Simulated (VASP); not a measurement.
# LaTl (R3m) in VASP: single point with PBEsol

Aim: the single point of LaTl with PBEsol.

Everything below comes from runs of VASP 6.6.1. Logs are shortened: lines on timing, memory, paths and dates and some standing lists are left out, and cuts for length are marked.

### Step 1. The cell of the first run

The typed cell holds 2 atoms: a = 3.936 Å, b = 3.936 Å, c = 3.936 Å, α = 90.00°, β = 90.00°, γ = 90.00°.

### Step 2. Single point, PBEsol

File INCAR:

```
PREC = Accurate
ENCUT = 520
EDIFF = 1E-6
ISMEAR = 1
SIGMA = 0.1
LREAL = F
LASPH = T
NELM = 60
ALGO = Normal
ISIF = 2
LWAVE = F
LCHARG = F
GGA = PS
NBANDS = 19
```

File KPOINTS:

```
regular mesh
0
Gamma
  5 5 5
```

File POSCAR:

```
LaTl
1.0
    3.9360000000      0.0000000000      0.0000000000
    0.0000000000      3.9360000000      0.0000000000
    0.0000000000      0.0000000000      3.9360000000
La Tl
1 1
Direct
    0.0127616865     -0.0127616865      0.0127616865
    0.5126383135      0.4873616865      0.5126383135
```

Potentials or basis: VASP PAW PBE potentials, release 64 (La, Tl_d).

The run is started by

```bash
> cat potpaw_PBE.64/La/POTCAR potpaw_PBE.64/Tl_d/POTCAR > POTCAR
> mpirun -np 1 vasp_std > vasp.out
```

OUTCAR:

```text
PREC = Accurate
   ENCUT = 520
   EDIFF = 1E-6
   ISMEAR = 1
   LREAL = F
   LASPH = T
   NELM = 60
   ISIF = 2
   GGA = PS

 ion  position               nearest neighbor table
   1  0.013  0.987  0.013-   2 3.41   2 3.41   2 3.41   2 3.41   2 3.41   2 3.41   2 3.41   2 3.41

   2  0.513  0.487  0.513-   1 3.41   1 3.41   1 3.41   1 3.41   1 3.41   1 3.41   1 3.41   1 3.41

  LATTYP: Found a simple cubic cell.
 ALAT       =     3.9360000000

  Lattice vectors:

 A1 = (   3.9360000000,   0.0000000000,   0.0000000000)
 A2 = (   0.0000000000,   3.9360000000,   0.0000000000)
 A3 = (   0.0000000000,   0.0000000000,   3.9360000000)

Analysis of symmetry for initial positions (statically):
=====================================================================
 Subroutine PRICEL returns:
 Original cell was already a primitive cell.

 Routine SETGRP: Setting up the symmetry group for a
 simple cubic supercell.

 Subroutine GETGRP returns: Found  6 space group operations
 (whereof  6 operations were pure point group operations)
 out of a pool of 48 trial point group operations.

The static configuration has the point symmetry C_3v.

Analysis of symmetry for dynamics (positions and initial velocities):
=====================================================================
 Subroutine PRICEL returns:
 Original cell was already a primitive cell.

 Routine SETGRP: Setting up the symmetry group for a
 simple cubic supercell.

 Subroutine GETGRP returns: Found  6 space group operations
 (whereof  6 operations were pure point group operations)
 out of a pool of 48 trial point group operations.

The dynamic configuration has the point symmetry C_3v.

 Subroutine INISYM returns: Found  6 space group operations
 (whereof  6 operations are pure point group operations),
 and found     1 'primitive' translations

----------------------------------------------------------------------------------------

                                     Primitive cell

  volume of cell :      60.9769

  direct lattice vectors                    reciprocal lattice vectors
     3.936000000  0.000000000  0.000000000     0.254065041  0.000000000  0.000000000
     0.000000000  3.936000000  0.000000000     0.000000000  0.254065041  0.000000000
     0.000000000  0.000000000  3.936000000     0.000000000  0.000000000  0.254065041

  length of vectors
     3.936000000  3.936000000  3.936000000     0.254065041  0.254065041  0.254065041

  position of ions in fractional coordinates (direct lattice)
     0.012761686  0.987238314  0.012761686
     0.512638313  0.487361687  0.512638313

  ion indices of the primitive-cell ions
   primitive index   ion index
                 1           1
                 2           2

----------------------------------------------------------------------------------------

 KPOINTS: regular mesh

Automatic generation of k-mesh.
 Grid dimensions read from file:
 generate k-points for:    5    5    5

 Generating k-lattice:

  Cartesian coordinates                     Fractional coordinates (reciprocal lattice)
     0.050813008  0.000000000  0.000000000     0.200000000  0.000000000  0.000000000
     0.000000000  0.050813008  0.000000000     0.000000000  0.200000000  0.000000000
     0.000000000  0.000000000  0.050813008     0.000000000  0.000000000  0.200000000

  Length of vectors
     0.050813008  0.050813008  0.050813008

  Shift w.r.t. Gamma in fractional coordinates (k-lattice)
     0.000000000  0.000000000  0.000000000

 Subroutine IBZKPT returns following result:
 ===========================================

 Found     19 irreducible k-points:

 Following reciprocal coordinates:
            Coordinates               Weight
  0.000000  0.000000  0.000000      1.000000
  0.200000  0.000000  0.000000      6.000000
  0.400000  0.000000  0.000000      6.000000
  0.200000  0.200000  0.000000      6.000000
  0.200000  0.000000  0.200000      6.000000
  0.400000  0.200000  0.000000     12.000000
[... 11 lines left out ...]
  0.400000  0.400000  0.400000      6.000000
  0.400000 -0.400000  0.400000      2.000000
   k-points           NKPTS =     19   k-points in BZ     NKDIM =     19   number of bands    NBANDS=     19
   number of dos      NEDOS =    301   number of ions     NIONS =      2
   total plane-waves  NPLWV =  27000
   dimension x,y,z NGX =    30 NGY =   30 NGZ =   30
   dimension x,y,z NGXF=    60 NGYF=   60 NGZF=   60
   ions per type =               1   1
   NGX,Y,Z   is equivalent  to a cutoff of  12.67, 12.67, 12.67 a.u.
   NGXF,Y,Z  is equivalent  to a cutoff of  25.34, 25.34, 25.34 a.u.
 SYSTEM =  unknown system
   PREC   = accura    normal or accurate (medium, high low for compatibility)
   ISTART =      0    job   : 0-new  1-cont  2-samecut
   ICHARG =      2    charge: 1-file 2-atom 10-const
   ISPIN  =      1    spin polarized calculation?
   LNONCOLLINEAR =      F non collinear calculations
   LSORBIT =      F    spin-orbit coupling
   LASPH  =      T    aspherical Exc in radial PAW
   ENCUT  =  520.0 eV  38.22 Ry    6.18 a.u.   7.32  7.32  7.32*2*pi/ulx,y,z
   NELM   =     60;   NELMIN=  2; NELMDL= -5     # of ELM steps
   EDIFF  = 0.1E-05   stopping-criterion for ELM
   LREAL  =      F    real-space projection
   EDIFFG = 0.1E-04   stopping-criterion for IOM
   NSW    =      0    number of steps for IOM
   IBRION =     -1    ionic relax: 0-MD 1-quasi-New 2-CG
   NFREE  =      0    steps in history (QN), initial steepest desc. (CG)
   ISIF   =      2    stress and relaxation
   ISYM   =      2    0-nonsym 1-usesym 2-fastsym
   POTIM  = 0.5000    time-step for ionic-motion
   TEBEG  =    0.0;   TEEND  =   0.0 temperature during run
   PSTRESS=    0.0 pullay stress
   NELECT =      24.0000    total number of electrons
   NUPDOWN=      -1.0000    fix difference up-down
   EMIN   =  10.00;   EMAX   =-10.00  energy-range for DOS
   EFERMI =   0.00;   METHOD = LEGACY
   ISMEAR =     1;   SIGMA  =   0.10  broadening in eV -4-tet -1-fermi 0-gaus
   EFERMI_NEDOS =   21; number of points for ismear=-14 and -15
   IALGO  =     38    algorithm
   IMIX   =      4    mixing-type and parameters
     AMIX     =   0.40;   BMIX     =  1.00
     AMIX_MAG =   1.60;   BMIX_MAG =  1.00
  volume/ion in A,a.u.               =      30.49       205.75
  Fermi-wavevector in a.u.,A,eV,Ry     =   1.199748  2.267196 19.584172  1.439396
  Thomas-Fermi vector in A             =   2.335603
   LORBIT       =      0    0 simple, 1 ext, 2 COOP (PROOUT), +10 PAW based schemes
   GGA     = PS    functional components
   LHFCALC =     F    Hartree Fock is set to
   AEXX    =    0.0000 exact exchange contribution
   IVDW    =     0    specifies the selected vdW correction
   LEPSILON=     F    determine dielectric tensor
   LRPA    =     F    only Hartree local field effects (RPA)
 non-spin polarized calculation
 Methfessel and Paxton  Order N= 1 SIGMA  =   0.10
  energy-cutoff  :      520.00
  volume of cell :       60.98
 maximum number of plane-waves:      1651
 NGX is ok and might be reduce to    30
   NGX = 15   NGY = 15   NGZ = 15

 number of electron      24.0000000 magnetization

 Free energy of the ion-electron system (eV)
  ---------------------------------------------------
  ext. energy  EPLUGINS =         0.00000000
  ---------------------------------------------------
  free energy    TOTEN  =        -8.90359055 eV

  energy without entropy =       -8.89999139  energy(sigma->0) =       -8.90239083

 E-fermi :   7.9135     XC(G=0): -10.3272

 val. band max:        7.8465261043   @ k =   0.4000   0.0000   0.0000
 cond. band min:       7.9339628161   @ k =   0.4000   0.2000   0.0000
 fundamental gap:      0.0874367117
 Fermi energy:         7.9135281640

 k-point     1 :       0.0000    0.0000    0.0000
  band No.  band energies     occupation
      1     -25.0081      2.00000
      2      -8.4863      2.00000
      3      -8.4863      2.00000
      4      -8.4863      2.00000
      5      -3.4532      2.00000
      6      -3.4532      2.00000
[... 11 lines left out ...]
     18       9.6929     -0.00000
     19       9.8856     -0.00000

 k-point     2 :       0.2000    0.0000    0.0000
  band No.  band energies     occupation
      1     -24.9943      2.00000
      2      -8.7086      2.00000
      3      -8.4771      2.00000
      4      -8.4771      2.00000
      5      -3.4433      2.00000
      6      -3.3729      2.00000
[... 11 lines left out ...]
     18       9.7201     -0.00000
     19       9.8831     -0.00000

 k-point     3 :       0.4000    0.0000    0.0000
  band No.  band energies     occupation
      1     -24.9717      2.00000
      2      -9.0391      2.00000
      3      -8.4623      2.00000
      4      -8.4623      2.00000
      5      -3.4272      2.00000
      6      -3.2950      2.00000
[... 11 lines left out ...]
     18       9.7735     -0.00000
     19       9.8795     -0.00000

 k-point     4 :       0.2000    0.2000    0.0000
  band No.  band energies     occupation
      1     -24.9808      2.00000
      2      -8.7111      2.00000
      3      -8.6551      2.00000
      4      -8.4617      2.00000
      5      -3.4054      2.00000
      6      -3.3331      2.00000
[... 11 lines left out ...]
     18       9.7681     -0.00000
     19       9.8815     -0.00000

 k-point     5 :       0.2000    0.0000    0.2000
  band No.  band energies     occupation
      1     -24.9808      2.00000
      2      -8.7111      2.00000
      3      -8.6551      2.00000
      4      -8.4617      2.00000
      5      -3.4054      2.00000
      6      -3.3331      2.00000
[... 11 lines left out ...]
     18       9.7680     -0.00000
     19       9.8814     -0.00000

 k-point     6 :       0.4000    0.2000    0.0000
  band No.  band energies     occupation
      1     -24.9589      2.00000
      2      -8.9939      2.00000
      3      -8.6412      2.00000
      4      -8.4366      2.00000
      5      -3.3878      2.00000
      6      -3.3438      2.00000
[... 11 lines left out ...]
     18       9.8057     -0.00000
     19       9.9043     -0.00000

 k-point     7 :       0.2000    0.0000    0.4000
  band No.  band energies     occupation
      1     -24.9589      2.00000
      2      -8.9939      2.00000
      3      -8.6412      2.00000
      4      -8.4366      2.00000
      5      -3.3878      2.00000
      6      -3.3438      2.00000
[... 11 lines left out ...]
     18       9.8063     -0.00000
     19       9.9240      0.00000

 k-point     8 :       0.4000    0.4000    0.0000
  band No.  band energies     occupation
      1     -24.9382      2.00000
      2      -8.9268      2.00000
      3      -8.9072      2.00000
      4      -8.3944      2.00000
      5      -3.4224      2.00000
      6      -3.3764      2.00000
[... 146 lines left out ...]
 k-point    15 :       0.4000    0.4000    0.2000
  band No.  band energies     occupation
      1     -24.9254      2.00000
      2      -8.9071      2.00000
      3      -8.8962      2.00000
      4      -8.5866      2.00000
      5      -3.4026      2.00000
      6      -3.3472      2.00000
[... 11 lines left out ...]
     18       9.9247      0.00000
     19       9.9833      0.00000

 k-point    16 :       0.4000    0.2000    0.4000
  band No.  band energies     occupation
      1     -24.9254      2.00000
      2      -8.9071      2.00000
      3      -8.8962      2.00000
      4      -8.5866      2.00000
      5      -3.4026      2.00000
      6      -3.3472      2.00000
[... 11 lines left out ...]
     18       9.9247      0.00000
     19       9.9833      0.00000

 k-point    17 :       0.4000   -0.4000    0.2000
  band No.  band energies     occupation
      1     -24.9254      2.00000
      2      -8.9071      2.00000
      3      -8.8962      2.00000
      4      -8.5866      2.00000
      5      -3.4026      2.00000
      6      -3.3472      2.00000
[... 11 lines left out ...]
     18       9.9247      0.00000
     19       9.9833      0.00000

 k-point    18 :       0.4000    0.4000    0.4000
  band No.  band energies     occupation
      1     -24.9046      2.00000
      2      -8.8786      2.00000
      3      -8.8786      2.00000
      4      -8.8732      2.00000
      5      -3.3454      2.00000
      6      -3.2949      2.00000
[... 11 lines left out ...]
     18       9.9512      0.00000
     19       9.9512      0.00000

 k-point    19 :       0.4000   -0.4000    0.4000
  band No.  band energies     occupation
      1     -24.9046      2.00000
      2      -8.8786      2.00000
      3      -8.8786      2.00000
      4      -8.8732      2.00000
      5      -3.3454      2.00000
      6      -3.2949      2.00000
[... 11 lines left out ...]
     18       9.9512      0.00000
     19       9.9512      0.00000

------------------------ aborting loop because EDIFF is reached ----------------------------------------

  FORCE on cell =-STRESS in cart. coord.  units (eV):
  Direction    XX          YY          ZZ          XY          YZ          ZX
  --------------------------------------------------------------------------------------
  -------------------------------------------------------------------------------------
  Total       -0.2560813     -0.2560813     -0.2560813      0.0000158      0.0000158     -0.0000158
  in kB       -6.7285763     -6.7285763     -6.7285763      0.0004144      0.0004144     -0.0004144
  external PRESSURE =      -6.7285763 kB  Pullay stress =       0.0000000 kB

 VOLUME and BASIS-vectors are now :
 -----------------------------------------------------------------------------
  energy-cutoff  :      520.00
  volume of cell :       60.98
      direct lattice vectors                 reciprocal lattice vectors
     3.936000000  0.000000000  0.000000000     0.254065041  0.000000000  0.000000000
     0.000000000  3.936000000  0.000000000     0.000000000  0.254065041  0.000000000
     0.000000000  0.000000000  3.936000000     0.000000000  0.000000000  0.254065041

 POSITION                                       TOTAL-FORCE (eV/Angst)
 -----------------------------------------------------------------------------------
      0.05023      3.88577      0.05023        -0.000852      0.000852     -0.000852
      2.01774      1.91826      2.01774         0.000852     -0.000852      0.000852
 -----------------------------------------------------------------------------------
    total drift:                                0.000273     -0.000273      0.000273

  FREE ENERGIE OF THE ION-ELECTRON SYSTEM (eV)
  ---------------------------------------------------
  free  energy   TOTEN  =        -8.9035905508 eV

  energy  without entropy=       -8.8999913855  energy(sigma->0) =       -8.90239083
```

It took 60 s on 1 thread of Intel Xeon 8259CL, shared host; peak memory 0.19 GiB.

What came out:

- Free energy: -8.9036 eV
- Pressure: -0.7 GPa
- Band gap on the k mesh: zero (bands 12 and 13 overlap by 1.10 eV)

Levels at points of the mesh, in eV from the Fermi level:
| k point | band 8 | band 9 | band 10 | band 11 | band 12 | band 13 | band 14 | band 15 | band 16 | band 17 |
| --- | --- | --- | --- | --- | --- | --- | --- | --- | --- | --- |
| (0.00, 0.00, 0.00) | -11.22 | -11.22 | -8.00 | -0.27 | -0.27 | 1.48 | 1.48 | 1.48 | 1.78 | 1.78 |

Caveat: the PAW data sets were made with another functional, which shifts forces and pressure a little; spin-orbit coupling is left out, which moves the levels of the heavy elements.
